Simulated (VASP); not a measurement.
# MgB: energy above the lowest point against volume scale, fitted and tested on a withheld row

System: MgB, 1 Mg and 1 B in the cell, space group P-6m2. It takes the structure of a Materials Project entry for MgAl (space group 187 there), with some of its atoms replaced by other elements, volume scaled by an estimate. From the study “MgB with SCAN + D3: from relaxation to properties”.

Method: SCAN with D3; plane waves and PAW (Mg, B); invented cell (VASP 6.6.1). Settings shared by all rows: PAW datasets (Mg, B), PAW release PBE 64, 9×9×6 k-mesh, ENCUT 420 eV, ISMEAR -1, SIGMA 0.05 eV. The other levels ran on the cell relaxed with SCAN + D3, and without spin-orbit coupling unless named. The k-sampling is coarse for a metal, so the Fermi level, pressures and the shape of the cell carry errors. With an odd electron count and no spin the cell is a metal by construction. Modes at Γ alone can't show that the crystal is stable at other wave vectors. All values are for a static lattice at zero temperature.

The table, with one value held back:

```tsv
volume scale	energy above the lowest point (meV/atom)
0.94	14.11
0.96	6.08
0.98	?
1	0.00
1.02	1.32
1.04	5.17
1.06	11.29
```

Q: What energy above the lowest point should the row at volume scale = 0.98 hold? Fit a suitable law to the other rows.

**Law.** Energy against volume follows the Birch–Murnaghan form, which is a polynomial in the Eulerian strain: third order, a cubic in t = (V/1)^(−2/3) − 1. In symbols, E = c0 + c1 t + c2 t² + c3 t³, with energy above the lowest point in meV/atom.

**Fit.** Least squares on 6 rows gives c0 = 0.0035284, c1 = 2.6483, c2 = 7867.57 and c3 = 578.125.

```tsv
volume scale	t	computed	fit	computed − fit
0.94	0.042113	14.11	14.111	-0.001
0.96	0.027588	6.08	6.077	0.003
1	0	0.00	0.004	-0.004
1.02	-0.013115	1.32	1.321	-0.001
1.04	-0.025808	5.17	5.166	0.004
1.06	-0.038101	11.29	11.292	-0.002
```

The slope vanishes at t = -1.68e-4, so the minimum lies at V = 1 × (1 + t)^(−3/2) = 1.

Shape and fractional positions are held, so this modulus can lie above that of a cell free to relax.

**Prediction.** At volume scale = 0.98, t = 0.01356, so the law predicts 1.487 meV/atom. The computed value is 1.48 meV/atom, within one unit of its last digit of the prediction. The row lies between fitted rows, so this is an interpolation. The miss is of the size of the rounding of the printed values.

Wall times in the study that this comes from, which may hold more runs than are used here (VASP, SCF, SCAN with dispersion, MgB, 2 atoms, k-mesh 9×9×6, cutoff 420 eV): 6 runs, 12 to 22 s each, on 1 MPI rank of Intel Xeon 6975P-C (Granite Rapids), shared host.

[Lines on the potential files, build, host, timing and source positions are cut from VASP's logs without a mark.]

[Logs are printed without paths, hosts, clocks, repeated set-up lines and the standing remarks that a program may print on its own settings, such as how far it seeks lower states.]

[Hosts, paths, dates, database ids (printed as entryN), source tags and the programs' standing remarks are cut or masked in the printed files.]

[A measured line is paired with the nearest computed mode of its activity, which favours agreement.]

[In band tables of VASP the shares of atoms and orbitals are scaled to a sum of 1 inside the atoms' spheres.]
